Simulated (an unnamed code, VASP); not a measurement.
# Cross-check of VN between VASP and the unnamed code

Aim: how closely do two programs agree when they are given the same cell, functional and k mesh? The cell is taken from a series of VASP runs on this material, whose earlier steps may have relaxed, scaled or displaced it; both programs get it as it stands.

Main program and level: unnamed code; plane waves, with VASP 6.6.1 beside it; relaxation of cell and atoms at PBEsol.

## Step 1: Set-up

It takes space group Fm-3m (No. 225, cubic). Conventional cell: a = 4.076 Å, b = 4.076 Å, c = 4.076 Å, α = 90.00°, β = 90.00°, γ = 90.00°. V has 6 N at 2.04 Å nearest. Nearest to N lie 6 V at 2.04 Å. Farther neighbours and most contacts between anions are not listed.

Structure file:

```cif
data_structure
_symmetry_space_group_name_H-M 'P 1'
_symmetry_Int_Tables_number 1
_cell_length_a 2.8820
_cell_length_b 2.8820
_cell_length_c 2.8820
_cell_angle_alpha 60.000
_cell_angle_beta 60.000
_cell_angle_gamma 60.000
_cell_volume 16.93
loop_
_atom_site_label
_atom_site_type_symbol
_atom_site_fract_x
_atom_site_fract_y
_atom_site_fract_z
_atom_site_occupancy
V1 V 0.50000 0.50000 0.50000 1
N2 N 0.00000 0.00000 0.00000 1
```

## Step 2: unnamed code: relaxation of cell and atoms, PBEsol

The unnamed code runs on its default PAW (the set named soft_2) files.

The relaxed volume is the usual yardstick between codes: its relative difference is about their pressure difference at one cell divided by the bulk modulus.

File input.yaml:

```yaml
crystal:
  lattice:
    - [0.0, 2.0378993318, 2.0378993318]
    - [2.0378993318, 0.0, 2.0378993318]
    - [2.0378993318, 2.0378993318, 0.0]
  atoms:
    - { symbol: V, position: [0.5, 0.5, 0.5], spin: 2.0 }
    - { symbol: "N", position: [0.0, 0.0, 0.0] }
hamiltonian:
  xc: pbesol
  pseudopotentials: { kind: paw }
magnetization:
  spin_polarized: true
kpoints:
  mp_grid: { grid: [20, 20, 20] }
scf:
  occupations: { method: gaussian, width: 0.05 }
relax:
  f_tol: 0.01
  max_steps: 60
  cell: { stress_tol: 0.05 }
output:
  forces: true
  stress: true
```

Run with:

```bash
$ dft run input.yaml --threads 4 --pin off --max-ram 9216MiB --backend cpu --events-out ev --progress --plain --runs-dir out
```

Numbers of over 12 decimals in the logs are rounded to 6 here.

What it wrote:

```text
Engine: dft, aarch64-unknown-linux-gnu
Pseudopotentials: kind: paw
Pseudopotential: V, paw, valence charge 13, recommended cutoff 420 eV (normal), V.paw
Pseudopotential: N, paw, valence charge 5, recommended cutoff 420 eV (normal), N.paw
Functional definition: PBEsol
  exchange = pbesol_x
  correlation = pbesol_c
Crystal: 2 atoms, lattice volume = 16.927 Å³
Basis set: ecut = 420 eV, 331 PW (Γ), exchange–correlation on 40×40×40 points (8 copies of the dense FFT grid, shifted against one another)
Bands: 14, of which v1, the nominal top of the filled ones, is band 9 counted from 1 (8 counted from 0)
Symmetry: 48 space group operations
Space group: Fm-3m (ITA 225), of the structure as read, at distance tolerance 2.6e-5 Å
Magnetic group: BNS 225.116 (UNI 1618), of the structure as read, at distance tolerance 2.6e-5 Å
k-points: 256 of 8000
Non-local potential: V, projectors of the file, l = 0: 3, l = 1: 2, l = 2: 3, l = 3: 1
Non-local potential: N, projectors of the file, l = 0: 2, l = 1: 2, l = 2: 1
PAW form: soft (Blöchl's): semilocal exchange-correlation on the pseudo side does not see the compensation charge
PAW frozen core: V, regenerated for the run's functional, and the local potential with it (the file was generated under x = pbe(κ = 0.804, μ = 0.219515), c = pbe(β = 0.066725))
PAW frozen core: N, regenerated for the run's functional, and the local potential with it (the file was generated under x = pbe(κ = 0.804, μ = 0.219515), c = pbe(β = 0.066725))
PAW one-centre angular grid: V, 590 points (default); XC on 64 Gauss nodes
PAW one-centre angular grid: N, 110 points (default); XC on 64 Gauss nodes
Initial density: superposition of atomic densities (chi_scale 0.1, normalization cell, long waves kept (reshape's long-wave potential 0.00 eV rms))
Starting moments: Σ|m| = 2 μB on 1 of 2 sites
Initial wavefunctions: pseudopotential atomic-orbital guess
Functional: x = pbesol(κ = 0.804, μ = 0.123457), c = pbesol(β = 0.046)
SCF iter   1: F=—  HF=-3265.985097 eV  |F-HF|=—  |Δ(HF+E_count)|=         —  Δρ=8.46e-2 (↑8.46e-2 ↓4.96e-2)  dr2=1.88e0  dr2_m=3.61e-1  M=1.204 μB ∫|m|=1.297 μB  β_m=0.30  ethr=3.10e-3  ⟨swp⟩=4.2  Hψ=31656  notcnv=0
Mixer restart at iter 1: flushing history
preconditioner: auto → none  [metal: Δε(μ)=0.002 eV  Ē_g=11.825 eV  σ=0.050 eV  W_gap=0.02  n_scr=8 (ndim 8)  ℏωp=28.5 eV  f_vac=0.000  D(μ)=1.71/eV (n_scr^D=14)  sad-step TF]
SCF iter   2: F=—  HF=-3265.378971 eV  |F-HF|=—  |Δ(HF+E_count)|=   6.06e-1  Δρ=4.81e-2 (↑4.81e-2 ↓3.42e-2)  dr2=3.53e-1  dr2_m=1.90e-1  M=1.146 μB ∫|m|=1.255 μB  β_m=0.46  ethr=3.10e-3  ⟨swp⟩=2.0  Hψ=13542  notcnv=0  defer=317
SCF iter   3: F=—  HF=-3265.671975 eV  |F-HF|=—  |Δ(HF+E_count)|=   2.93e-1  Δρ=2.46e-2 (↑1.95e-2 ↓2.46e-2)  dr2=2.18e-2  dr2_m=6.49e-2  M=0.993 μB ∫|m|=1.110 μB  β_m=0.73  ethr=1.96e-3  ⟨swp⟩=2.0  Hψ=9242  notcnv=0  defer=316
SCF iter   4: F=—  HF=-3266.128893 eV  |F-HF|=—  |Δ(HF+E_count)|=         —  Δρ=5.16e-2 (↑5.16e-2 ↓3.45e-2)  dr2=8.77e-2  dr2_m=2.78e-1  M=0.273 μB ∫|m|=0.330 μB  β_m=0.73  ethr=1.21e-4  ⟨swp⟩=3.0  Hψ=17015  notcnv=0  defer=311
Mixer restart at iter 4: flushing history
SCF iter   5: F=—  HF=-3266.142232 eV  |F-HF|=—  |Δ(HF+E_count)|=   1.33e-2  Δρ=3.63e-2 (↑1.38e-2 ↓3.63e-2)  dr2=2.24e-1  dr2_m=6.47e-2  M=0.158 μB ∫|m|=0.198 μB  β_m=0.78  ethr=1.21e-4  ⟨swp⟩=3.1  Hψ=16803  notcnv=0  defer=322
SCF iter   6: F=—  HF=-3266.187348 eV  |F-HF|=—  |Δ(HF+E_count)|=   4.51e-2  Δρ=4.09e-2 (↑4.09e-2 ↓2.01e-2)  dr2=5.51e-1  dr2_m=3.21e-2  M=0.060 μB ∫|m|=0.080 μB  β_m=0.61  ethr=1.21e-4  ⟨swp⟩=3.2  Hψ=18711  notcnv=0  defer=357
SCF iter   7: F=—  HF=-3266.094805 eV  |F-HF|=—  |Δ(HF+E_count)|=   9.25e-2  Δρ=8.56e-4 (↑8.56e-4 ↓5.99e-4)  dr2=1.17e-4  dr2_m=5.07e-5  M=0.002 μB ∫|m|=0.007 μB  β_m=0.80  ethr=1.21e-4  ⟨swp⟩=3.0  Hψ=17880  notcnv=0  defer=368
SCF iter   8: F=—  HF=-3266.094775 eV  |F-HF|=—  |Δ(HF+E_count)|=   3.00e-5  Δρ=4.16e-4 (↑1.22e-4 ↓4.16e-4)  dr2=2.45e-5  dr2_m=8.46e-6  M=0.001 μB ∫|m|=0.003 μB  β_m=0.90  ethr=6.51e-7  ⟨swp⟩=2.5  Hψ=11126  notcnv=0  defer=368
SCF iter   9: F=—  HF=-3266.094783 eV  |F-HF|=—  |Δ(HF+E_count)|=   8.91e-6  Δρ=1.74e-4 (↑6.66e-5 ↓1.74e-4)  dr2=6.98e-6  dr2_m=6.32e-7  M=0.000 μB ∫|m|=0.001 μB  β_m=0.78  ethr=1.36e-7  ⟨swp⟩=2.5  Hψ=11467  notcnv=0  defer=368
SCF iter  10: F=—  HF=-3266.094782 eV  |F-HF|=—  |Δ(HF+E_count)|=   1.21e-6  Δρ=2.78e-5 (↑2.78e-5 ↓2.63e-5)  dr2=6.85e-8  dr2_m=9.51e-8  M=-0.000 μB ∫|m|=0.000 μB  β_m=0.85  ethr=3.88e-8  ⟨swp⟩=2.0  Hψ=9252  notcnv=0  defer=368
SCF iter  11: F=—  HF=-3266.094782 eV  |F-HF|=—  |Δ(HF+E_count)|=   3.87e-8  Δρ=7.65e-6 (↑7.65e-6 ↓6.50e-6)  dr2=1.91e-8  dr2_m=3.49e-9  M=-0.000 μB ∫|m|=0.000 μB  β_m=0.92  ethr=3.80e-10  ⟨swp⟩=2.0  Hψ=11565  notcnv=0  defer=368
SCF iter  12: F=—  HF=-3266.094782 eV  |F-HF|=—  |Δ(HF+E_count)|=   2.56e-9  Δρ=2.17e-6 (↑2.17e-6 ↓7.79e-7)  dr2=1.38e-9  dr2_m=1.14e-10  M=0.000 μB ∫|m|=0.000 μB  β_m=0.96  ethr=1.06e-10  ⟨swp⟩=2.4  Hψ=9719  notcnv=0  defer=368
SCF iter  13: F=-3266.094782 eV  HF=-3266.094782 eV  |F-HF|=1.18e-11  |Δ(HF+E_count)|=  5.41e-11  Δρ=2.29e-7 (↑2.29e-7 ↓6.96e-8)  dr2=1.47e-11  dr2_m=1.26e-12  M=0.000 μB ∫|m|=0.000 μB  ethr=7.65e-12  ⟨swp⟩=1.0  Hψ=18060  notcnv=0
WARN: the starting moments were not kept: the SCF closed with an absolute magnetisation of 2.8e-6 μB, where they sum to 2 μB in size (1 site). That is at most 0.1 of that sum. Measured as dr2_m measures the in/out step, that magnetisation stands 5.0e-12 eV from none, at or under the dr2_threshold of 1.0e-7 eV: it is no larger than a step whose dr2_m would equal this threshold. The system may hold no moment; this SCF  [...]
SCF 1 converged in 13 iterations: F = -3266.094782 eV  dr2 = 1.47e-11
  greatest PAW one-centre occupation: 1.000 electrons in one spin orbital (limit 2), on the V atom at site 0 (counted from 0), in its partial waves of l = 0
relax step   1: F+E_penalty+E_count = -3266.09478226 eV  Δ(F+E_penalty+E_count) = +0.000e0 eV  max|allowed force component| = 9.072e-29 eV/Å  Δτ_max = 0.0000 Å  P = -0.744 GPa  Ω = 16.927 Å³  (13 SCF iters, dr2 threshold 1.00e-7 eV, accepted)
[...]
relax step   2: F+E_penalty+E_count = -3266.09494872 eV  Δ(F+E_penalty+E_count) = -1.665e-4 eV  max|allowed force component| = 1.943e-29 eV/Å  Δτ_max = 0.0000 Å  P = -0.251 GPa  Ω = 16.903 Å³  energy of the carried Pulay correction = +9.196e-5 eV  (7 SCF iters, dr2 threshold 2.00e-7 eV, accepted)
[...]
relax step   3: F+E_penalty+E_count = -3266.09500512 eV  Δ(F+E_penalty+E_count) = -5.641e-5 eV  max|allowed force component| = 1.772e-29 eV/Å  Δτ_max = 0.0000 Å  P = -0.000 GPa  Ω = 16.891 Å³  energy of the carried Pulay correction = +1.387e-4 eV  (7 SCF iters, dr2 threshold 1.58e-7 eV, accepted)
[...]
relax step   4: F+E_penalty+E_count = -3266.09486474 eV  Δ(F+E_penalty+E_count) = +1.404e-4 eV  max|allowed force component| = 3.192e-29 eV/Å  Δτ_max = 0.0000 Å  P = -0.013 GPa  Ω = 16.891 Å³  stress off target by 1.26e-2 GPa  SCF on the basis re-selected at this cell (its energy is not comparable with the rows above)  (7 SCF iters)
basis re-selected at this cell: Δ(F+E_penalty+E_count) = +1.404e-4 eV, ΔP = -0.012 GPa vs the last step (what re-selecting the basis moved, of the pressure what is left beyond the Pulay correction that the steps carried, after the strain that the cell walked since its last selection, with what the two solves' SCF thresholds leave and, on support functions, any second-order correction that the steps lacked; it is no m [...]
SCF converged after 7 iterations
Magnetization: -0.0000 μB (9.0000 up, 9.0000 down)
Absolute magnetization: 0.0000 μB (∫|ρ↑−ρ↓|, with the PAW one-centre terms)
Spin contamination: 0.0000 ħ² per cell (⟨S²⟩ above its minimum at these occupations)
Per-site moments (μB) at R_I (Å): [(-1.5308369853487403e-9, 0.840035), (-7.904149298348413e-10, 0.840035)]
Free energy (F): -3266.094865 eV
Harris-Foulkes:  -3266.094865 eV  (|F-HF|=6.37e-12)
Internal energy: -3266.092939 eV  (E = F + TS)
E sigma→0 (E₀):  -3266.093902 eV
Entropy (-TS):   -0.001926 eV (-0.963 meV/atom)
Fermi energy:    19.126726 eV
--- Per-component energies (eV) ---
  E_band       = -91.828644
  E_kinetic    = 470.884268
  E_local      = -926.865199  (includes V_loc(G=0)·N_el)
  E_nonlocal   = 0.193834
  E_hartree    = 411.477387
  E_xc         = -190.759675
  E_vxc        = -243.273459  (∫ρ·V_xc dr)
  E_paw        = -1208.434972  (= ΣΔE_a)
  E_vpaw       = -215.723165  (= ΣTr[D̂ρ^β])
  E_aug_tail   = 0.000363  (compensation charges beyond the density's cutoff)
  E_ewald      = -1822.766723
  E_core_change = 0.177778  (= ΣΔE_core)
  E_smearing   = -0.001926  (= −TS)
  E_closure    = 0.000000  (closes the sum)
  Σ components = -3266.094865   (vs F -3266.094865, Δ=0.00e0)
--- Forces (eV/Å), atoms counted from 1 ---
  atom   1  V      0.00000000    -0.00000000    -0.00000000
  atom   2  N     -0.00000000     0.00000000     0.00000000
  max |Σ_I F_I| component: 6.24e-29 eV/Å
--- Stress (GPa, compression-positive) ---
       -0.012641      -0.000000      -0.000000
       -0.000000      -0.012641      -0.000000
       -0.000000      -0.000000      -0.012641
  P = ⅓ Tr σ = -0.0126 GPa (-0.126 kbar)
--- Relaxed structure (3 steps of the walk, 3 accepted, 1 SCFs on fresh bases) ---
  F+E_penalty+E_count = -3266.09486474 eV   max|allowed force component| = 3.192e-29 eV/Å   (the final SCF, on the basis selected at the relaxed cell)
  cell:  # Å, volume = 16.8908 Å³
    - [0, 2.036449, 2.036449]
    - [2.036449, 0, 2.036449]
    - [2.036449, 2.036449, 0]
  atoms:
    - { symbol: V, position: [0.5, 0.5, 0.5] }
    - { symbol: N, position: [0, 0, 0] }
```

Wall time 14 s (4 threads of Arm Neoverse N1, shared host); peak memory 0.45 GiB.

## Step 3: VASP: relaxation of cell and atoms, PBEsol

The same cell, functional, mesh and smearing now go to VASP, with its own data sets and cutoff.

Lines of VASP's logs that name or quote its potential files are left out.

File INCAR:

```
SYSTEM = VN
PREC = Accurate
ENCUT = 520
EDIFF = 1E-07
NELM = 100
ISMEAR = 0
SIGMA = 0.05
LREAL = .FALSE.
ALGO = Normal
GGA = PS
NBANDS = 18
ISPIN = 2
MAGMOM = 2 0
LASPH = .TRUE.
LMAXMIX = 4
LORBIT = 11
LWAVE = .FALSE.
LCHARG = .FALSE.
KPAR = 4
IBRION = 2
NSW = 50
ISIF = 3
EDIFFG = -0.005
```

File POSCAR:

```
VN
1.0
    0.0000000000      2.0378993318      2.0378993318
    2.0378993318      0.0000000000      2.0378993318
    2.0378993318      2.0378993318      0.0000000000
V N
1 1
Direct
    0.5000000000      0.5000000000      0.5000000000
    0.0000000000      0.0000000000      0.0000000000
```

File KPOINTS:

```
Automatic mesh
0
Gamma
20 20 20
0 0 0
```

PAW data sets: V_sv and N (PBE family, release 64).

Run with:

```bash
$ mpirun -np 4 vasp_std
```

What it wrote:

```text
[banner, memory and clock lines left out]
running    4 mpi-ranks, on    1 nodes
 distrk:  each k-point on    1 cores,    4 groups
 distr:  one band on    1 cores,    1 groups

 POSCAR found type information on POSCAR V N
 POSCAR found :  2 types and       2 ions
|                                                                             |
|               ----> ADVICE to this user running VASP <----                  |
|                                                                             |
|     You enforced a specific xc type in the INCAR file but a different       |
|     [... a line on the potential file left out ...]
|     I HOPE YOU KNOW WHAT YOU ARE DOING!                                     |
|                                                                             |

 LDA part: xc-table for (Slater+PW92), standard interpolation
 POSCAR, INCAR and KPOINTS ok, starting setup
 FFT: planning ... GRIDC
 FFT: planning ... GRID_SOFT
 FFT: planning ... GRID
 WAVECAR not read
 entering main loop
       N       E                     dE             d eps       ncg     rms          rms(c)
DAV:   1     0.159071398239E+03    0.15907E+03   -0.10634E+04 18488   0.117E+03
DAV:   2    -0.199567810375E+02   -0.17903E+03   -0.17086E+03 19388   0.356E+02
DAV:   3    -0.251573600068E+02   -0.52006E+01   -0.51496E+01 19576   0.651E+01
DAV:   4    -0.251857070699E+02   -0.28347E-01   -0.28339E-01 19572   0.518E+00
DAV:   5    -0.251858752650E+02   -0.16820E-03   -0.16819E-03 19494   0.385E-01    0.338E+01
DAV:   6    -0.214425984371E+02    0.37433E+01   -0.15763E+01 22590   0.522E+01    0.940E+00
DAV:   7    -0.207104063097E+02    0.73219E+00   -0.50945E+00 19156   0.246E+01    0.106E+01
DAV:   8    -0.205802147272E+02    0.13019E+00   -0.66610E-01 18826   0.100E+01    0.149E+00
DAV:   9    -0.205638244257E+02    0.16390E-01   -0.52409E-02 19174   0.270E+00    0.698E-01
DAV:  10    -0.205635488271E+02    0.27560E-03   -0.46758E-03 19622   0.675E-01    0.330E-01
DAV:  11    -0.205629504909E+02    0.59834E-03   -0.96403E-04 19022   0.395E-01    0.137E-01
DAV:  12    -0.205629279222E+02    0.22569E-04   -0.19256E-04 19328   0.151E-01    0.453E-02
DAV:  13    -0.205629265840E+02    0.13382E-05   -0.17036E-05 20342   0.431E-02    0.159E-02
DAV:  14    -0.205629272015E+02   -0.61755E-06   -0.18971E-06 19068   0.116E-02    0.474E-03
DAV:  15    -0.205629271242E+02    0.77341E-07   -0.19689E-07 17030   0.404E-03
   1 F= -.20562927E+02 E0= -.20561964E+02  d E =-.205629E+02  mag=     0.0001
 curvature:   0.00 expect dE= 0.000E+00 dE for cont linesearch  0.000E+00
 trial: gam= 0.00000 g(F)=  0.961E-60 g(S)=  0.233E-06 ort = 0.000E+00 (trialstep = 0.100E+01)
 search vector abs. value=  0.233E-06
 reached required accuracy - stopping structural energy minimisation
```

Hardware: 4 MPI ranks of AMD EPYC 7R43 (Zen 3), shared host.

(Continued in part 2 of 2.)

[Lines on the potential files, build, host, timing and source positions are cut from VASP's logs without a mark.]

[Logs are printed without paths, hosts, clocks, repeated set-up lines and the standing remarks that a program may print on its own settings, such as how far it seeks lower states.]

[Hosts, paths, dates, database ids (printed as entryN), source tags and the programs' standing remarks are cut or masked in the printed files.]
